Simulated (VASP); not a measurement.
# AgS (F-43m) in VASP: a series of runs, part 2 of 2

VASP 6.6.1. Earlier steps stand in the parts before.

**3. Relaxation of cell and atoms, RPBE**

This run uses another cell than the first one, of 22.15 Å³/atom.

Contents of INCAR:

```
  PREC = Accurate
  ENCUT = 600
  EDIFF = 1E-6
  ISMEAR = -1
  SIGMA = 0.05
  LREAL = False
  LASPH = True
  NELM = 100
  ALGO = Normal
  ISIF = 3
  LWAVE = False
  LCHARG = False
  GGA = RP
  IBRION = 2
  NSW = 70
  EDIFFG = -0.02
```

Contents of KPOINTS:

```
Automatic mesh
0
Gamma
  7 7 7
```

Contents of POSCAR:

```
AgS
1.0
    0.0000000000      2.8085725100      2.8085725100
    2.8085725100      0.0000000000      2.8085725100
    2.8085725100      2.8085725100      0.0000000000
Ag S
1 1
Direct
    0.0000000000      0.0000000000      0.0000000000
    0.7500000000      0.7500000000      0.7500000000
```

Potentials or basis: VASP PAW PBE potentials, release 64 (Ag, S).

Launch:

```sh
$ cat potpaw_PBE.64/Ag/POTCAR potpaw_PBE.64/S/POTCAR > POTCAR
$ mpirun -np 1 vasp_std > vasp.out
```

OUTCAR:

```text
PREC = Accurate
   ENCUT = 600
   EDIFF = 1E-6
   ISMEAR = -1
   LREAL = False
   LASPH = True
   NELM = 100
   ISIF = 3
   GGA = RP
   IBRION = 2
   NSW = 70
   EDIFFG = -0.02

 ion  position               nearest neighbor table
   1  0.000  0.000  0.000-   2 2.43   2 2.43   2 2.43   2 2.43
   2  0.750  0.750  0.750-   1 2.43   1 2.43   1 2.43   1 2.43

  LATTYP: Found a face centered cubic cell.
 ALAT       =     5.6171450200

  Lattice vectors:

 A1 = (   0.0000000000,   2.8085725100,   2.8085725100)
 A2 = (   2.8085725100,   0.0000000000,   2.8085725100)
 A3 = (   2.8085725100,   2.8085725100,   0.0000000000)

Analysis of symmetry for initial positions (statically):
=====================================================================
 Subroutine PRICEL returns:
 Original cell was already a primitive cell.

 Routine SETGRP: Setting up the symmetry group for a
 face centered cubic supercell.

 Subroutine GETGRP returns: Found 24 space group operations
 (whereof 24 operations were pure point group operations)
 out of a pool of 48 trial point group operations.

The static configuration has the point symmetry T_d .

Analysis of symmetry for dynamics (positions and initial velocities):
=====================================================================
 Subroutine PRICEL returns:
 Original cell was already a primitive cell.

 Routine SETGRP: Setting up the symmetry group for a
 face centered cubic supercell.

 Subroutine GETGRP returns: Found 24 space group operations
 (whereof 24 operations were pure point group operations)
 out of a pool of 48 trial point group operations.

The dynamic configuration has the point symmetry T_d .

 Subroutine INISYM returns: Found 24 space group operations
 (whereof 24 operations are pure point group operations),
 and found     1 'primitive' translations

----------------------------------------------------------------------------------------

                                     Primitive cell

  volume of cell :      44.3085

  direct lattice vectors                    reciprocal lattice vectors
     0.000000000  2.808572510  2.808572510    -0.178026381  0.178026381  0.178026381
     2.808572510  0.000000000  2.808572510     0.178026381 -0.178026381  0.178026381
     2.808572510  2.808572510  0.000000000     0.178026381  0.178026381 -0.178026381

  length of vectors
     3.971921335  3.971921335  3.971921335     0.308350737  0.308350737  0.308350737

  position of ions in fractional coordinates (direct lattice)
     0.000000000  0.000000000  0.000000000
     0.750000000  0.750000000  0.750000000

  ion indices of the primitive-cell ions
   primitive index   ion index
                 1           1
                 2           2

----------------------------------------------------------------------------------------

 KPOINTS: Automatic mesh

Automatic generation of k-mesh.
 Grid dimensions read from file:
 generate k-points for:    7    7    7

 Generating k-lattice:

  Cartesian coordinates                     Fractional coordinates (reciprocal lattice)
    -0.025432340  0.025432340  0.025432340     0.142857143  0.000000000  0.000000000
     0.025432340 -0.025432340  0.025432340     0.000000000  0.142857143  0.000000000
     0.025432340  0.025432340 -0.025432340     0.000000000  0.000000000  0.142857143

  Length of vectors
     0.044050105  0.044050105  0.044050105

  Shift w.r.t. Gamma in fractional coordinates (k-lattice)
     0.000000000  0.000000000  0.000000000

 Subroutine IBZKPT returns following result:
 ===========================================

 Found     20 irreducible k-points:

 Following reciprocal coordinates:
            Coordinates               Weight
  0.000000  0.000000  0.000000      1.000000
  0.142857  0.000000  0.000000      8.000000
  0.285714  0.000000  0.000000      8.000000
  0.428571  0.000000  0.000000      8.000000
  0.142857  0.142857  0.000000      6.000000
  0.285714  0.142857  0.000000     24.000000
[... 12 lines left out ...]
 -0.428571  0.428571  0.142857     24.000000
 -0.285714  0.428571  0.142857     24.000000
   k-points           NKPTS =     20   k-points in BZ     NKDIM =     20   number of bands    NBANDS=     12
   number of dos      NEDOS =    301   number of ions     NIONS =      2
   total plane-waves  NPLWV =  32768
   dimension x,y,z NGX =    32 NGY =   32 NGZ =   32
   dimension x,y,z NGXF=    64 NGYF=   64 NGZF=   64
   ions per type =               1   1
   NGX,Y,Z   is equivalent  to a cutoff of  13.39, 13.39, 13.39 a.u.
   NGXF,Y,Z  is equivalent  to a cutoff of  26.79, 26.79, 26.79 a.u.
 SYSTEM =  unknown system
   PREC   = accura    normal or accurate (medium, high low for compatibility)
   ISTART =      0    job   : 0-new  1-cont  2-samecut
   ICHARG =      2    charge: 1-file 2-atom 10-const
   ISPIN  =      1    spin polarized calculation?
   LNONCOLLINEAR =      F non collinear calculations
   LSORBIT =      F    spin-orbit coupling
   LASPH  =      T    aspherical Exc in radial PAW
   ENCUT  =  600.0 eV  44.10 Ry    6.64 a.u.   7.93  7.93  7.93*2*pi/ulx,y,z
   NELM   =    100;   NELMIN=  2; NELMDL= -5     # of ELM steps
   EDIFF  = 0.1E-05   stopping-criterion for ELM
   LREAL  =      F    real-space projection
   EDIFFG = -.2E-01   stopping-criterion for IOM
   NSW    =     70    number of steps for IOM
   IBRION =      2    ionic relax: 0-MD 1-quasi-New 2-CG
   NFREE  =      1    steps in history (QN), initial steepest desc. (CG)
   ISIF   =      3    stress and relaxation
   ISYM   =      2    0-nonsym 1-usesym 2-fastsym
   POTIM  = 0.5000    time-step for ionic-motion
   TEBEG  =    0.0;   TEEND  =   0.0 temperature during run
   PSTRESS=    0.0 pullay stress
   NELECT =      17.0000    total number of electrons
   NUPDOWN=      -1.0000    fix difference up-down
   EMIN   =  10.00;   EMAX   =-10.00  energy-range for DOS
   EFERMI =   0.00;   METHOD = LEGACY
   ISMEAR =    -1;   SIGMA  =   0.05  broadening in eV -4-tet -1-fermi 0-gaus
   EFERMI_NEDOS =   21; number of points for ismear=-14 and -15
   IALGO  =     38    algorithm
   IMIX   =      4    mixing-type and parameters
     AMIX     =   0.40;   BMIX     =  1.00
     AMIX_MAG =   1.60;   BMIX_MAG =  1.00
  volume/ion in A,a.u.               =      22.15       149.50
  Fermi-wavevector in a.u.,A,eV,Ry     =   1.189585  2.247990 19.253776  1.415113
  Thomas-Fermi vector in A             =   2.325689
   LORBIT       =      0    0 simple, 1 ext, 2 COOP (PROOUT), +10 PAW based schemes
   GGA     = RP    functional components
   LHFCALC =     F    Hartree Fock is set to
   AEXX    =    0.0000 exact exchange contribution
   IVDW    =     0    specifies the selected vdW correction
   LEPSILON=     F    determine dielectric tensor
   LRPA    =     F    only Hartree local field effects (RPA)
 conjugate gradient relaxation of ions
 non-spin polarized calculation
  energy-cutoff  :      600.00
  volume of cell :       44.31
 maximum number of plane-waves:      1492
   NGX = 15   NGY = 15   NGZ = 15

--------------------------------------- Ionic step        1  -------------------------------------------

 number of electron      17.0000001 magnetization

 Free energy of the ion-electron system (eV)
  ---------------------------------------------------
  ext. energy  EPLUGINS =         0.00000000
  ---------------------------------------------------
  free energy    TOTEN  =        -5.69789149 eV

  energy without entropy =       -5.68275835  energy(sigma->0) =       -5.69032492

------------------------ aborting loop because EDIFF is reached ----------------------------------------

  FORCE on cell =-STRESS in cart. coord.  units (eV):
  Direction    XX          YY          ZZ          XY          YZ          ZX
  --------------------------------------------------------------------------------------
  -------------------------------------------------------------------------------------
  Total        1.4325797      1.4325797      1.4325797      0.0000000      0.0000000      0.0000000
  in kB       51.8015136     51.8015136     51.8015136      0.0000000      0.0000000      0.0000000
  external PRESSURE =      51.8015136 kB  Pullay stress =       0.0000000 kB
[... 57 lines left out ...]
  energy  without entropy=       -5.7356055829  energy(sigma->0) =       -5.74472178

--------------------------------------- Ionic step        3  -------------------------------------------

 number of electron      16.9999999 magnetization

 Free energy of the ion-electron system (eV)
  ---------------------------------------------------
  ext. energy  EPLUGINS =         0.00000000
  ---------------------------------------------------
  free energy    TOTEN  =        -5.75606723 eV

  energy without entropy =       -5.73840028  energy(sigma->0) =       -5.74723376

 E-fermi :   3.1766     XC(G=0):  -9.0336

 val. band max:        3.1237505607   @ k =   0.4286   0.2857   0.1429
 cond. band min:       3.1789092877   @ k =   0.1429   0.0000   0.0000
 fundamental gap:      0.0551587270
 Fermi energy:         3.1766069155

 k-point     1 :       0.0000    0.0000    0.0000
  band No.  band energies     occupation
      1      -9.3047      2.00000
      2      -1.5672      2.00000
      3      -1.5672      2.00000
      4      -1.5672      2.00000
      5      -0.2618      2.00000
      6      -0.2618      2.00000
      7       4.1374      0.00000
      8       4.1374      0.00000
      9       4.1374      0.00000
     10       5.5167      0.00000
     11      10.8191      0.00000
     12      10.8191      0.00000
[... 312 lines left out ...]
  FREE ENERGIE OF THE ION-ELECTRON SYSTEM (eV)
  ---------------------------------------------------
  free  energy   TOTEN  =        -5.7560672321 eV

  energy  without entropy=       -5.7384002797  energy(sigma->0) =       -5.74723376

 reached required accuracy - stopping structural energy minimisation
```

CONTCAR:

```text
AgS
   1.00000000000000
    -0.0000000000000000    2.8889246079577706    2.8889246079577706
     2.8889246079577706    0.0000000000000000    2.8889246079577706
     2.8889246079577706    2.8889246079577706    0.0000000000000000
  Ag              S
     1     1
Direct
     0.0000000000000000    0.0000000000000000    0.0000000000000000
     0.7500000000000000    0.7500000000000000    0.7500000000000000

  0.00000000E+00  0.00000000E+00  0.00000000E+00
  0.00000000E+00  0.00000000E+00  0.00000000E+00
```

Wall time 40 s (1 thread of Intel Xeon 8259CL, shared host); peak memory 0.19 GiB.

What came out:

```yaml
Free_energy: -5.7561 eV
Relaxed_volume: 24.11 Å³/atom
Relaxed_cell: a = 4.086 Å, b = 4.086 Å, c = 4.086 Å, α = 60.00°, β = 60.00°, γ = 60.00°
Space_group_after_relaxing_to_0.1_Å: F-43m (No. 216)
Energy_gained_by_relaxing: 29.1 meV/atom
Ionic_steps: 3
Pressure_after_relaxing: 0.0 GPa
Band_gap_on_the_k_mesh: zero (an odd number of electrons rules out a gap without spin polarisation)
```

The path:
| step | energy change (eV) | largest force (eV/Å) | pressure (GPa) | volume (Å³) |
| --- | --- | --- | --- | --- |
| 1 | 0.0000 | 0.0000 | 5.18 | 44.31 |
| 2 | -0.0559 | 0.0000 | -0.78 | 49.06 |
| 3 | -0.0582 | 0.0000 | 0.01 | 48.22 |

Final structure:
```
Ag S
1.0
     0.00000    2.88892    2.88892
     2.88892    0.00000    2.88892
     2.88892    2.88892    0.00000
Ag S
1 1
Cartesian
  0.0000 0.0000 0.0000
  4.3334 4.3334 4.3334
```

Levels at points of the mesh, in eV from the Fermi level:
```
           k point  band 7  band 8  band 9  band 10  band 11  band 12
(0.00, 0.00, 0.00)    0.96    0.96    0.96     2.34     7.64     7.64
```

Caveat: the PAW data sets were made with another functional, which shifts forces and pressure a little; an odd number of electrons without spin polarisation forces a metal; a magnetic or distorted state may lie lower.

The gap in the log of VASP goes by the Fermi energy; the results here count the filled bands.